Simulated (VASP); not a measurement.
## Lattice of YPb3 across functionals and dispersion corrections

Which functional gives the lattice of YPb3 as experiment finds it, and is a dearer one worth its cost? The levels: PBEsol, LDA, PBE, r2SCAN and PBEsol + D3(BJ). LASPH is on for some levels and off for others; the table marks which. The start is a cell from a database of measured crystal structures.

Method: PBEsol; plane waves and PAW (Pb_d, Y_sv), in the first sound run; inputs show where later runs differ, in VASP 6.6.1.

## (1) Set-up

Before any relaxation, the start is as follows. It takes space group Pm-3m (No. 221, cubic). Conventional cell: a = 4.814 Å, b = 4.814 Å, c = 4.814 Å, α = 90.00°, β = 90.00°, γ = 90.00°. Nearest to Pb lie 8 Pb at 3.40 Å and 4 Y at 3.40 Å. Nearest to Y lie 12 Pb at 3.40 Å. Farther neighbours are not listed.

## (2) Relaxation with PBEsol

The start need not lie at this functional's minimum. ISIF = 3 frees volume, shape and positions, and EDIFFG sets the threshold on forces and stress at which the search stops. PBEsol restores the gradient expansion of exchange and is tuned for the cells of solids.

Contents of INCAR:

```
SYSTEM = YPb3
PREC = Accurate
ENCUT = 520
EDIFF = 1E-06
NELM = 100
ISMEAR = -1
SIGMA = 0.05
LREAL = .FALSE.
ALGO = Normal
GGA = PS
NBANDS = 32
LORBIT = 11
LWAVE = .FALSE.
LCHARG = .FALSE.
KPAR = 2
IBRION = 2
NSW = 60
ISIF = 3
EDIFFG = -0.01
```

Contents of POSCAR:

```
YPb3
1.0
    4.8140000000      0.0000000000      0.0000000000
    0.0000000000      4.8140000000      0.0000000000
    0.0000000000      0.0000000000      4.8140000000
Pb Y
3 1
Direct
    0.5000000000      0.5000000000      0.0000000000
    0.5000000000      0.0000000000      0.5000000000
    0.0000000000      0.5000000000      0.5000000000
    0.0000000000      0.0000000000      0.0000000000
```

Contents of KPOINTS:

```
Automatic mesh
0
Gamma
5 5 5
0 0 0
```

The projector-augmented-wave data sets are Pb_d and Y_sv (PBE family, release 64).

On the command line:

```
$ mpirun -np 2 vasp_std
```

What it wrote:

```text
[banner, memory and clock lines left out]
running    2 mpi-ranks, on    1 nodes
 distrk:  each k-point on    1 cores,    2 groups
 distr:  one band on    1 cores,    1 groups

 POSCAR found type information on POSCAR PbY
 POSCAR found :  2 types and       4 ions
|                                                                             |
|               ----> ADVICE to this user running VASP <----                  |
|                                                                             |
|     You enforced a specific xc type in the INCAR file but a different       |
|     [... a line on the potential file left out ...]
|     I HOPE YOU KNOW WHAT YOU ARE DOING!                                     |
|                                                                             |

 LDA part: xc-table for (Slater+PW92), standard interpolation
 POSCAR, INCAR and KPOINTS ok, starting setup
 FFT: planning ... GRIDC
 FFT: planning ... GRID_SOFT
 FFT: planning ... GRID
 WAVECAR not read
 entering main loop
       N       E                     dE             d eps       ncg     rms          rms(c)
DAV:   1     0.592171604041E+03    0.59217E+03   -0.26123E+04   640   0.195E+03
DAV:   2     0.310720143830E+02   -0.56110E+03   -0.55351E+03   648   0.501E+02
DAV:   3    -0.183368321734E+02   -0.49409E+02   -0.48969E+02   776   0.182E+02
DAV:   4    -0.208414499793E+02   -0.25046E+01   -0.24966E+01  1072   0.395E+01
DAV:   5    -0.209081503351E+02   -0.66700E-01   -0.66697E-01   944   0.492E+00    0.191E+01
DAV:   6    -0.203006482373E+02    0.60750E+00   -0.12357E+00   744   0.542E+00    0.128E+01
DAV:   7    -0.202402238443E+02    0.60424E-01   -0.11783E+00   984   0.586E+00    0.338E+00
DAV:   8    -0.202253549573E+02    0.14869E-01   -0.55205E-01   736   0.271E+00    0.101E+00
DAV:   9    -0.202118222934E+02    0.13533E-01   -0.13910E-01   824   0.124E+00    0.226E-01
DAV:  10    -0.202111596181E+02    0.66268E-03   -0.66717E-03   848   0.459E-01    0.327E-01
DAV:  11    -0.202111620260E+02   -0.24079E-05   -0.10111E-03   976   0.141E-01    0.149E-01
DAV:  12    -0.202111645471E+02   -0.25211E-05   -0.90520E-05   856   0.389E-02    0.578E-02
DAV:  13    -0.202111608043E+02    0.37428E-05   -0.11928E-05   720   0.136E-02    0.247E-02
DAV:  14    -0.202111596604E+02    0.11439E-05   -0.57848E-06   744   0.109E-02    0.592E-03
DAV:  15    -0.202111596478E+02    0.12606E-07   -0.32820E-07   448   0.418E-03
   1 F= -.20211160E+02 E0= -.20205929E+02  d E =-.202112E+02
 curvature:   0.00 expect dE= 0.000E+00 dE for cont linesearch  0.000E+00
 trial: gam= 0.00000 g(F)=  0.000E+00 g(S)=  0.154E-02 ort = 0.000E+00 (trialstep = 0.100E+01)
 search vector abs. value=  0.154E-02
 bond charge predicted
       N       E                     dE             d eps       ncg     rms          rms(c)
DAV:   1    -0.202432192890E+02   -0.32060E-01   -0.10032E+00   768   0.131E+01    0.998E-01
DAV:   2    -0.202165633768E+02    0.26656E-01   -0.73809E-02   872   0.339E+00    0.424E-01
DAV:   3    -0.202113158775E+02    0.52475E-02   -0.20222E-02   968   0.160E+00    0.915E-02
DAV:   4    -0.202114349529E+02   -0.11908E-03   -0.14870E-03  1088   0.186E-01    0.123E-01
DAV:   5    -0.202115290166E+02   -0.94064E-04   -0.17218E-04  1016   0.512E-02    0.469E-02
DAV:   6    -0.202115615147E+02   -0.32498E-04   -0.33011E-05   944   0.356E-02    0.175E-02
DAV:   7    -0.202115784337E+02   -0.16919E-04   -0.20382E-05  1008   0.224E-02    0.118E-02
DAV:   8    -0.202115822831E+02   -0.38494E-05   -0.51006E-06   664   0.155E-02    0.355E-03
DAV:   9    -0.202115823058E+02   -0.22718E-07   -0.35255E-07   496   0.355E-03
   2 F= -.20211582E+02 E0= -.20206461E+02  d E =-.422658E-03
 trial-energy change:   -0.000423  1 .order   -0.000413   -0.001536    0.000710
 step:   0.6895(harm=  0.6839)  dis= 0.00000  next Energy=   -20.211692 (dE=-0.533E-03)
 bond charge predicted
       N       E                     dE             d eps       ncg     rms          rms(c)
DAV:   1    -0.202147317017E+02   -0.31494E-02   -0.97362E-02   768   0.413E+00    0.309E-01
DAV:   2    -0.202121937600E+02    0.25379E-02   -0.70610E-03   872   0.104E+00    0.133E-01
DAV:   3    -0.202116799717E+02    0.51379E-03   -0.19717E-03   984   0.499E-01    0.287E-02
DAV:   4    -0.202116866471E+02   -0.66753E-05   -0.14216E-04  1064   0.582E-02    0.385E-02
DAV:   5    -0.202116908623E+02   -0.42152E-05   -0.17195E-05   928   0.160E-02    0.147E-02
DAV:   6    -0.202116914139E+02   -0.55163E-06   -0.28708E-06   680   0.124E-02
   3 F= -.20211691E+02 E0= -.20206535E+02  d E =-.531766E-03
 curvature:  -0.34 expect dE=-0.457E-05 dE for cont linesearch -0.457E-05
 trial: gam= 0.00000 g(F)=  0.156E-63 g(S)=  0.134E-04 ort =-0.143E-03 (trialstep = 0.938E+00)
 search vector abs. value=  0.134E-04
 reached required accuracy - stopping structural energy minimisation
```

Run time: 63 s. Hardware: 2 MPI ranks of Intel Xeon Platinum 8375C at 2.90GHz (Ice Lake), shared host; peak memory 0.43 GiB.

The logs omit lines about the potential files and the build; timing stands in the text.

OUTCAR, selected parts (step 2):

```text
ion  position               nearest neighbor table
   1  0.500  0.500  0.000-   2 3.40   3 3.40   4 3.40   2 3.40   3 3.40   2 3.40   4 3.40   2 3.40
                             3 3.40   4 3.40   3 3.40   4 3.40
   2  0.500  0.000  0.500-   1 3.40   3 3.40   4 3.40   1 3.40   4 3.40   1 3.40   3 3.40   1 3.40
                             3 3.40   4 3.40   4 3.40   3 3.40
   3  0.000  0.500  0.500-   1 3.40   2 3.40   4 3.40   1 3.40   4 3.40   2 3.40   4 3.40   4 3.40
                             1 3.40   2 3.40   1 3.40   2 3.40
   4  0.000  0.000  0.000-   1 3.40   2 3.40   3 3.40   2 3.40   3 3.40   1 3.40   3 3.40   3 3.40
                             1 3.40   2 3.40   2 3.40   1 3.40

  LATTYP: Found a simple cubic cell.
 ALAT       =     4.8140000000

 Subroutine GETGRP returns: Found 48 space group operations
 (whereof 48 operations were pure point group operations)

The static configuration has the point symmetry O_h .

 Found     10 irreducible k-points:

   k-points           NKPTS =     10   k-points in BZ     NKDIM =     10   number of bands    NBANDS=     32

   dimension x,y,z NGX =    36 NGY =   36 NGZ =   36
   dimension x,y,z NGXF=    72 NGYF=   72 NGZF=   72

   ENCUT  =  520.0 eV  38.22 Ry    6.18 a.u.   8.95  8.95  8.95*2*pi/ulx,y,z

   NELECT =      53.0000    total number of electrons

 k-points in reciprocal lattice and weights: Automatic mesh
   0.00000000  0.00000000  0.00000000       0.008
   0.20000000  0.00000000  0.00000000       0.048
   0.40000000  0.00000000  0.00000000       0.048
   0.20000000  0.20000000  0.00000000       0.096
   0.40000000  0.20000000  0.00000000       0.192
   0.40000000  0.40000000  0.00000000       0.096
   0.20000000  0.20000000  0.20000000       0.064
   0.40000000  0.20000000  0.20000000       0.192
   0.40000000  0.40000000  0.20000000       0.192
   0.40000000  0.40000000  0.40000000       0.064

 average (electrostatic) potential at core
       1 -89.8708       2 -89.8708       3 -89.8708       4 -34.0828

 E-fermi :   7.1346

 k-point     1 :       0.0000    0.0000    0.0000
  band No.  band energies     occupation
    ...
     21       0.4698      2.00000
     22       0.4698      2.00000
     23       4.3900      2.00000
     24       4.3900      2.00000
     25       4.3900      2.00000
     26       8.6744      0.00000
     27       8.6744      0.00000
     28       8.6744      0.00000
     29       8.6809      0.00000
     30       8.6809      0.00000
    ...

 k-point     2 :       0.2000    0.0000    0.0000
  band No.  band energies     occupation
    ...
     22       0.5686      2.00000
     23       4.5291      2.00000
     24       4.5291      2.00000
     25       5.0591      2.00000
     26       6.9266      1.96928
     27       7.7711      0.00001
     28       7.7711      0.00001
     29       8.6828      0.00000
     30       8.7895      0.00000
     31       9.7756      0.00000
    ...

 k-point     3 :       0.4000    0.0000    0.0000
  band No.  band energies     occupation
    ...
     22       0.7535      2.00000
     23       4.7629      2.00000
     24       4.7629      2.00000
     25       5.7199      2.00000
     26       6.1666      2.00000
     27       7.2664      0.13385
     28       7.2664      0.13385
     29       8.5192      0.00000
     30       8.6967      0.00000
     31       9.2709      0.00000
    ...

  Total        0.0192315      0.0192315      0.0192315     -0.0000000     -0.0000000      0.0000000
  in kB        0.2776123      0.2776123      0.2776123     -0.0000000     -0.0000000      0.0000000
  external PRESSURE =       0.2776123 kB  Pullay stress =       0.0000000 kB

  energy-cutoff  :      520.00
  volume of cell :      110.99
      direct lattice vectors                 reciprocal lattice vectors
     4.805753108 -0.000000000 -0.000000000     0.208083931  0.000000000 -0.000000000
    -0.000000000  4.805753108 -0.000000000     0.000000000  0.208083931  0.000000000
     0.000000000 -0.000000000  4.805753108     0.000000000  0.000000000  0.208083931

 POSITION                                       TOTAL-FORCE (eV/Angst)
 -----------------------------------------------------------------------------------
      2.40288      2.40288     -0.00000         0.000000      0.000000      0.000000
      2.40288     -0.00000      2.40288         0.000000     -0.000000      0.000000
     -0.00000      2.40288      2.40288        -0.000000     -0.000000      0.000000
      0.00000      0.00000      0.00000         0.000000      0.000000      0.000000
 -----------------------------------------------------------------------------------
    total drift:                                0.000000      0.000000      0.000000

  FREE ENERGIE OF THE ION-ELECTRON SYSTEM (eV)
  ---------------------------------------------------
  free  energy   TOTEN  =       -20.2116914139 eV

  energy  without entropy=      -20.2013789244  energy(sigma->0) =      -20.20653517

 reached required accuracy - stopping structural energy minimisation

 total charge
# of ion       s       p       d       f       tot
--------------------------------------------------
    1        1.343   0.898   9.804   0.000  12.045
    2        1.343   0.898   9.804   0.000  12.045
    3        1.343   0.898   9.804   0.000  12.045
    4        2.175   6.184   0.971   0.021   9.351
--------------------------------------------------
tot          6.204   8.878  30.383   0.021  45.485

[... 3 further parts left out ...]
```

CONTCAR:

```
YPb3
   1.00000000000000
     4.8057531082961775   -0.0000000000000000   -0.0000000000000000
    -0.0000000000000000    4.8057531082961775   -0.0000000000000000
     0.0000000000000000   -0.0000000000000000    4.8057531082961775
  Pb              Y
     3     1
Direct
     0.5000000000000000    0.5000000000000000    0.0000000000000000
     0.5000000000000000    0.0000000000000000    0.5000000000000000
     0.0000000000000000    0.5000000000000000    0.5000000000000000
     0.0000000000000000    0.0000000000000000    0.0000000000000000
```

This run has no spin polarisation. Its electron count is odd, so without a moment it is a metal by construction. The k-mesh is coarse for a metal. The PAW data sets were made with PBE, which is usual practice but a small mismatch for other functionals. The run keeps the 48 symmetry operations of its start, so it cannot find a distortion of lower symmetry.

Step by step:

| step | energy less that of the first step (eV) | largest force (eV/Å) | pressure (GPa) | volume (Å³) |
| --- | --- | --- | --- | --- |
| 1 | 0.0000 | 0.0000 | -0.30 | 111.56 |
| 2 | -0.0004 | 0.0000 | 0.14 | 110.73 |
| 3 | -0.0005 | 0.0000 | 0.03 | 110.99 |

| conventional cell, symmetrised | before | after | change |
| --- | --- | --- | --- |
| a (Å) | 4.814 | 4.806 | -0.2 % |
| b (Å) | 4.814 | 4.806 | -0.2 % |
| c (Å) | 4.814 | 4.806 | -0.2 % |
| volume (Å³/atom) | 27.89 | 27.75 | -0.5 % |

The relaxed structure:

```xyz
4
Lattice="4.8058 0.0000 0.0000 0.0000 4.8058 0.0000 0.0000 0.0000 4.8058" Properties=species:S:1:pos:R:3 pbc="T T T"
Pb    2.4029    2.4029    0.0000
Pb    2.4029    0.0000    2.4029
Pb    0.0000    2.4029    2.4029
Y     0.0000    0.0000    0.0000
```

This step gave:

```yaml
electrons: 53
bands: 32
irreducible_k_points: 10
symmetry_operations: 48
free_energy_toten: -20.21 eV
energy_at_zero_smearing: -20.21 eV
fermi_energy: 7.135 eV
pressure: 0.02776 GPa
metallic: yes
scf_cycles_over_all_ionic_steps: 30
```

It ends with forces that vanish by symmetry and a pressure of 0.03 GPa. The volume lies -0.5 % from that of the database's start, which holds the thermal and zero-point expansion of its experiment. The conventional cell has a = 4.806 Å.

[end of part 1 of 3]

[Lines on the potential files, build, host, timing and source positions are cut from VASP's logs without a mark.]

[Logs are printed without paths, hosts, clocks, repeated set-up lines and the standing remarks that a program may print on its own settings, such as how far it seeks lower states.]

[Hosts, paths, dates, database ids (printed as entryN), source tags and the programs' standing remarks are cut or masked in the printed files.]

[A measured line is paired with the nearest computed mode of its activity, which favours agreement.]

[In band tables of VASP the shares of atoms and orbitals are scaled to a sum of 1 inside the atoms' spheres.]
